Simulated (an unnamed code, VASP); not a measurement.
# SiO2 in two plane-wave programs, part 2 of 4

Wanted: the spread between two codes on one cell, functional and k mesh.

VASP 6.6.1 and the unnamed code.

So far: The structure; the unnamed code: zone-centre phonons, LDA.

### Step 3. VASP: zone-centre phonons, LDA

Level of this step: LDA; plane waves and PAW (Si, O) (VASP).

The same cell, functional (in two slightly different forms) and mesh now go to VASP, with its own data sets and cutoff.

Lines of VASP's logs that name or quote its potential files are left out.

Input file INCAR:

```
SYSTEM = SiO2
PREC = Accurate
ENCUT = 520
EDIFF = 1E-08
NELM = 120
ISMEAR = 0
SIGMA = 0.02
LREAL = .FALSE.
ALGO = Normal
GGA = CA
NBANDS = 33
LWAVE = .FALSE.
LCHARG = .FALSE.
KPAR = 4
LEPSILON = .TRUE.
IBRION = 8
NSW = 1
```

Input file POSCAR:

```
SiO2
1.0
    4.8732749174      0.0000000000      0.0000000000
   -2.4366374587      4.2203798857      0.0000000000
    0.0000000000      0.0000000000      5.3737381189
Si O
3 6
Direct
    0.4647579467      0.0000000000      0.3333333330
    0.0000000000      0.4647579467      0.6666666670
    0.5352420533      0.5352420533      0.0000000000
    0.4115043698      0.2760296361      0.2209321874
    0.7239703639      0.1354747336      0.5542655204
    0.8645252664      0.5884956302      0.8875988544
    0.2760296361      0.4115043698      0.7790678126
    0.1354747336      0.7239703639      0.4457344796
    0.5884956302      0.8645252664      0.1124011456
```

Input file KPOINTS:

```
Automatic mesh
0
Gamma
5 5 4
0 0 0
```

PAW data sets: Si and O (LDA family, release 64).

Started as:

```sh
$ mpirun -np 4 vasp_std
```

What it wrote:

```text
[banner, memory and clock lines left out]
running    4 mpi-ranks, on    1 nodes
 distrk:  each k-point on    1 cores,    4 groups
 distr:  one band on    1 cores,    1 groups

 POSCAR found type information on POSCAR SiO
 POSCAR found :  2 types and       9 ions
 LDA part: xc-table for (Slater(with rela. corr.)+CA(PZ))
 , standard interpolation
 POSCAR, INCAR and KPOINTS ok, starting setup
 FFT: planning ... GRIDC
 FFT: planning ... GRID_SOFT
 FFT: planning ... GRID
 WAVECAR not read
 entering main loop
       N       E                     dE             d eps       ncg     rms          rms(c)
DAV:   1     0.259473175676E+03    0.25947E+03   -0.25520E+04  1122   0.135E+03
DAV:   2    -0.711858013238E+02   -0.33066E+03   -0.31926E+03  1461   0.307E+02
DAV:   3    -0.875592882504E+02   -0.16373E+02   -0.16311E+02  1428   0.722E+01
DAV:   4    -0.877337030980E+02   -0.17441E+00   -0.17426E+00  1411   0.844E+00
DAV:   5    -0.877363479564E+02   -0.26449E-02   -0.26440E-02  1404   0.102E+00    0.259E+01
DAV:   6    -0.781520352197E+02    0.95843E+01   -0.36672E+01  1305   0.322E+01    0.129E+01
DAV:   7    -0.780057435777E+02    0.14629E+00   -0.99693E-01  1404   0.500E+00    0.453E+00
DAV:   8    -0.779217711995E+02    0.83972E-01   -0.53122E-02  1364   0.166E+00    0.167E+00
DAV:   9    -0.779085697233E+02    0.13201E-01   -0.16763E-02  1396   0.936E-01    0.266E-01
DAV:  10    -0.779089209620E+02   -0.35124E-03   -0.19445E-03  1364   0.249E-01    0.950E-02
DAV:  11    -0.779088528246E+02    0.68137E-04   -0.54700E-04  1412   0.138E-01    0.219E-02
DAV:  12    -0.779088519792E+02    0.84534E-06   -0.13728E-05  1380   0.226E-02    0.625E-03
DAV:  13    -0.779088521041E+02   -0.12481E-06   -0.21226E-06  1420   0.809E-03    0.162E-03
DAV:  14    -0.779088521533E+02   -0.49237E-07   -0.67911E-08  1388   0.158E-03    0.827E-04
DAV:  15    -0.779088521585E+02   -0.51878E-08   -0.23194E-08  1092   0.807E-04
   1 F= -.77908852E+02 E0= -.77908852E+02  d E =-.142523E-39
 Linear response reoptimize wavefunctions to high precision
DAV:   1    -0.779088521576E+02    0.83674E-09   -0.31340E-09   948   0.319E-04
DAV:   2    -0.779088521577E+02   -0.18190E-10   -0.28570E-10   972   0.102E-04
 Linear response G [H, r] |phi>, progress :
  Direction:   1
       N       E                     dE             d eps       ncg     rms
RMM:   1    -0.183489894154E+03   -0.18349E+03    0.16898E+02  2536   0.967E+01
RMM:   2    -0.172057699513E+03    0.11432E+02   -0.10407E+01  1937   0.182E+01
RMM:   3    -0.172146868452E+03   -0.89169E-01   -0.17346E-01  2026   0.215E+00
RMM:   4    -0.172149932223E+03   -0.30638E-02   -0.36794E-03  2119   0.334E-01
RMM:   5    -0.172150050867E+03   -0.11864E-03   -0.39417E-05  2128   0.637E-02
RMM:   6    -0.172150060654E+03   -0.97869E-05    0.59352E-05  2147   0.215E-02
RMM:   7    -0.172150062161E+03   -0.15062E-05    0.50206E-05  2164   0.160E-02
RMM:   8    -0.172150061247E+03    0.91341E-06    0.60407E-05  2161   0.155E-02
RMM:   9    -0.172150061007E+03    0.23975E-06    0.47483E-05  2153   0.154E-02
RMM:  10    -0.172150061835E+03   -0.82740E-06   -0.11239E-04  2149   0.154E-02
 Linear response G [H, r] |phi>, progress :
  Direction:   2
       N       E                     dE             d eps       ncg     rms
RMM:   1    -0.182277812076E+03   -0.18228E+03    0.17810E+02  2528   0.966E+01
RMM:   2    -0.172182493432E+03    0.10095E+02   -0.10470E+01  1937   0.183E+01
RMM:   3    -0.172272327473E+03   -0.89834E-01   -0.18094E-01  2023   0.217E+00
RMM:   4    -0.172275202916E+03   -0.28754E-02   -0.53219E-03  2118   0.344E-01
RMM:   5    -0.172275253334E+03   -0.50418E-04   -0.54299E-04  2119   0.655E-02
RMM:   6    -0.172275248503E+03    0.48306E-05   -0.28181E-04  2146   0.217E-02
RMM:   7    -0.172275249549E+03   -0.10462E-05   -0.28545E-04  2163   0.161E-02
RMM:   8    -0.172275250067E+03   -0.51712E-06   -0.29169E-04  2156   0.154E-02
RMM:   9    -0.172275250570E+03   -0.50389E-06   -0.29774E-04  2145   0.154E-02
RMM:  10    -0.172275249576E+03    0.99431E-06   -0.32476E-04  2138   0.154E-02
 Linear response G [H, r] |phi>, progress :
  Direction:   3
       N       E                     dE             d eps       ncg     rms
RMM:   1    -0.182456695329E+03   -0.18246E+03    0.17433E+02  2531   0.965E+01
RMM:   2    -0.172070409197E+03    0.10386E+02   -0.10601E+01  1923   0.183E+01
RMM:   3    -0.172161805134E+03   -0.91396E-01   -0.17936E-01  2018   0.218E+00
RMM:   4    -0.172165417563E+03   -0.36124E-02   -0.24219E-03  2112   0.350E-01
RMM:   5    -0.172165445435E+03   -0.27872E-04    0.29220E-03  2126   0.663E-02
RMM:   6    -0.172165411291E+03    0.34144E-04    0.34888E-03  2135   0.228E-02
RMM:   7    -0.172165361950E+03    0.49341E-04    0.39895E-03  2138   0.171E-02
RMM:   8    -0.172165306367E+03    0.55583E-04    0.45435E-03  2135   0.165E-02
RMM:   9    -0.172165305494E+03    0.87283E-06    0.45402E-03  2115   0.164E-02
[...]
RMM:  17    -0.242931390197E-01    0.19068E-08    0.29874E-07  4580   0.146E-04    0.156E-07
RMM:  18    -0.242931473426E-01   -0.83229E-08    0.44465E-07  4670   0.145E-04    0.134E-07
RMM:  19    -0.242931567969E-01   -0.94544E-08    0.34995E-07  4738   0.145E-04    0.147E-07
RMM:  20    -0.242931466715E-01    0.10125E-07    0.34089E-07  4798   0.145E-04    0.133E-07
 first order change of Fermi-energy  -0.40866E+00
[...]
RMM:  15    -0.253658238074E-01   -0.91770E-08    0.63341E-07  6895   0.141E-04    0.418E-07
RMM:  16    -0.253658161534E-01    0.76540E-08    0.42571E-07  6960   0.140E-04    0.241E-07
RMM:  17    -0.253658296071E-01   -0.13454E-07    0.54953E-07  7123   0.140E-04    0.143E-07
RMM:  18    -0.253658206788E-01    0.89283E-08    0.58856E-07  7192   0.139E-04    0.112E-07
RMM:  19    -0.253658396852E-01   -0.19006E-07    0.49051E-07  7343   0.139E-04    0.120E-07
RMM:  20    -0.253658247320E-01    0.14953E-07    0.71674E-07  7429   0.138E-04    0.978E-08
 first order change of Fermi-energy   0.34208E+00
 force on displaced ion       1 direction 3 :   0.004   1.805 -48.416
 Born effective charge ion    1 direction 3 :  -0.000   0.313   3.428
 Linear response progress:
  Degree of freedom:   4/  6
       N       E                     dE             d eps       ncg     rms          rms(c)
RMM:   1    -0.370905562406E+00   -0.37091E+00    0.29127E-01  6661   0.308E+00
RMM:   2    -0.362878935979E+00    0.80266E-02   -0.85017E-03  5597   0.460E-01    0.252E-01
RMM:   3    -0.363749119875E+00   -0.87018E-03   -0.19827E-03  6036   0.201E-01    0.131E-01
RMM:   4    -0.365210971292E+00   -0.14619E-02   -0.71752E-04  5434   0.126E-01    0.377E-02
RMM:   5    -0.365559602152E+00   -0.34863E-03   -0.97008E-05  6309   0.387E-02    0.160E-02
RMM:   6    -0.365430517741E+00    0.12908E-03   -0.15079E-05  6254   0.167E-02    0.361E-03
RMM:   7    -0.365486990504E+00   -0.56473E-04   -0.11668E-06  6283   0.520E-03    0.107E-03
RMM:   8    -0.365486853540E+00    0.13696E-06   -0.33273E-07  6368   0.142E-03    0.353E-04
RMM:   9    -0.365484998991E+00    0.18545E-05   -0.57827E-08  6474   0.580E-04    0.157E-04
RMM:  10    -0.365485336990E+00   -0.33800E-06    0.14306E-07  6398   0.447E-04    0.613E-05
RMM:  11    -0.365485059226E+00    0.27776E-06    0.44335E-08  6528   0.413E-04    0.152E-05
RMM:  12    -0.365485127408E+00   -0.68182E-07    0.59704E-08  6548   0.381E-04    0.740E-06
RMM:  13    -0.365485112432E+00    0.14975E-07    0.24770E-09  6765   0.374E-04    0.346E-06
RMM:  14    -0.365485156826E+00   -0.44394E-07    0.89374E-08  6829   0.371E-04    0.190E-06
RMM:  15    -0.365485143635E+00    0.13191E-07   -0.45769E-09  7003   0.369E-04    0.573E-07
RMM:  16    -0.365485150950E+00   -0.73153E-08    0.14230E-07  7144   0.367E-04    0.493E-07
RMM:  17    -0.365485146656E+00    0.42941E-08    0.13792E-07  7274   0.366E-04    0.281E-07
RMM:  18    -0.365485144449E+00    0.22070E-08    0.14156E-07  7378   0.365E-04    0.266E-07
RMM:  19    -0.365485148744E+00   -0.42945E-08    0.27990E-08  7498   0.365E-04    0.230E-07
 first order change of Fermi-energy  -0.91290E+01
 force on displaced ion       4 direction 1 : -15.038  12.988  -7.079
 Born effective charge ion    4 direction 1 :  -1.315   0.435  -0.241
 Linear response progress:
  Degree of freedom:   5/  6
       N       E                     dE             d eps       ncg     rms          rms(c)
RMM:   1    -0.372957340991E+00   -0.37296E+00    0.40907E-01  6491   0.318E+00
RMM:   2    -0.366578217494E+00    0.63791E-02   -0.10057E-02  5668   0.503E-01    0.336E-01
RMM:   3    -0.366950731500E+00   -0.37251E-03   -0.23383E-03  5447   0.225E-01    0.184E-01
RMM:   4    -0.368982206378E+00   -0.20315E-02   -0.26434E-03  6190   0.200E-01    0.543E-02
RMM:   5    -0.368805317000E+00    0.17689E-03   -0.10519E-04  6182   0.461E-02    0.781E-03
RMM:   6    -0.368911732663E+00   -0.10642E-03   -0.10719E-05  6385   0.132E-02    0.344E-03
RMM:   7    -0.368879772759E+00    0.31960E-04   -0.35760E-07  6351   0.324E-03    0.988E-04
RMM:   8    -0.368884310145E+00   -0.45374E-05    0.12900E-09  6388   0.120E-03    0.315E-04
RMM:   9    -0.368883045205E+00    0.12649E-05   -0.26787E-07  6414   0.562E-04    0.150E-04
RMM:  10    -0.368883819232E+00   -0.77403E-06    0.22677E-10  6393   0.419E-04    0.297E-05
RMM:  11    -0.368883688641E+00    0.13059E-06   -0.70371E-08  6530   0.387E-04    0.123E-05
RMM:  12    -0.368883834922E+00   -0.14628E-06   -0.19418E-07  6491   0.383E-04    0.429E-06
RMM:  13    -0.368883806505E+00    0.28417E-07   -0.18449E-07  6689   0.378E-04    0.190E-06
RMM:  14    -0.368883825158E+00   -0.18653E-07   -0.47558E-08  6736   0.374E-04    0.113E-06
RMM:  15    -0.368883810090E+00    0.15068E-07   -0.18777E-09  6918   0.372E-04    0.715E-07
RMM:  16    -0.368883821097E+00   -0.11007E-07   -0.11759E-07  7034   0.370E-04    0.325E-07
RMM:  17    -0.368883818813E+00    0.22843E-08    0.58717E-08  7191   0.368E-04    0.369E-07
 first order change of Fermi-energy   0.11751E+00
 force on displaced ion       4 direction 2 :  12.989 -34.065  22.946
 Born effective charge ion    4 direction 2 :   0.491  -1.990   0.718
 Linear response progress:
  Degree of freedom:   6/  6
       N       E                     dE             d eps       ncg     rms          rms(c)
RMM:   1    -0.374631744914E+00   -0.37463E+00    0.34743E-01  6514   0.313E+00
RMM:   2    -0.367002043003E+00    0.76297E-02   -0.94128E-03  5643   0.490E-01    0.298E-01
RMM:   3    -0.367533615319E+00   -0.53157E-03   -0.21932E-03  5731   0.215E-01    0.160E-01
RMM:   4    -0.369271885596E+00   -0.17383E-02   -0.17211E-03  5942   0.171E-01    0.462E-02
RMM:   5    -0.369349587240E+00   -0.77702E-04   -0.57944E-05  6308   0.330E-02    0.185E-02
RMM:   6    -0.369292405013E+00    0.57182E-04   -0.69797E-06  6350   0.112E-02    0.264E-03
RMM:   7    -0.369307250334E+00   -0.14845E-04   -0.98952E-08  6379   0.285E-03    0.120E-03
RMM:   8    -0.369300241059E+00    0.70093E-05    0.41514E-07  6380   0.109E-03    0.340E-04
RMM:   9    -0.369297765206E+00    0.24759E-05    0.10644E-07  6449   0.572E-04    0.141E-04
RMM:  10    -0.369297783727E+00   -0.18521E-07    0.37122E-08  6381   0.449E-04    0.250E-05
RMM:  11    -0.369297858220E+00   -0.74492E-07   -0.32444E-08  6598   0.421E-04    0.125E-05
RMM:  12    -0.369297939723E+00   -0.81504E-07    0.44220E-07  6531   0.414E-04    0.602E-06
RMM:  13    -0.369297883379E+00    0.56345E-07   -0.27122E-09  6784   0.409E-04    0.198E-06
RMM:  14    -0.369297898663E+00   -0.15284E-07   -0.11353E-07  6823   0.405E-04    0.120E-06
RMM:  15    -0.369297895484E+00    0.31787E-08   -0.33578E-08  7022   0.402E-04    0.566E-07
 first order change of Fermi-energy  -0.32180E+00
 force on displaced ion       4 direction 3 :  -7.082  22.944 -25.514
 Born effective charge ion    4 direction 3 :  -0.307   0.676  -1.715
 Born effective charges drift removed
 Linear response finished
```

Hardware: 4 MPI ranks of Intel Xeon 6975P-C (Granite Rapids), shared host.

(Part 2 of 4 ends here.)

[Lines on the potential files, build, host, timing and source positions are cut from VASP's logs without a mark.]

[Logs are printed without paths, hosts, clocks, repeated set-up lines and the standing remarks that a program may print on its own settings, such as how far it seeks lower states.]

[Hosts, paths, dates, database ids (printed as entryN), source tags and the programs' standing remarks are cut or masked in the printed files.]
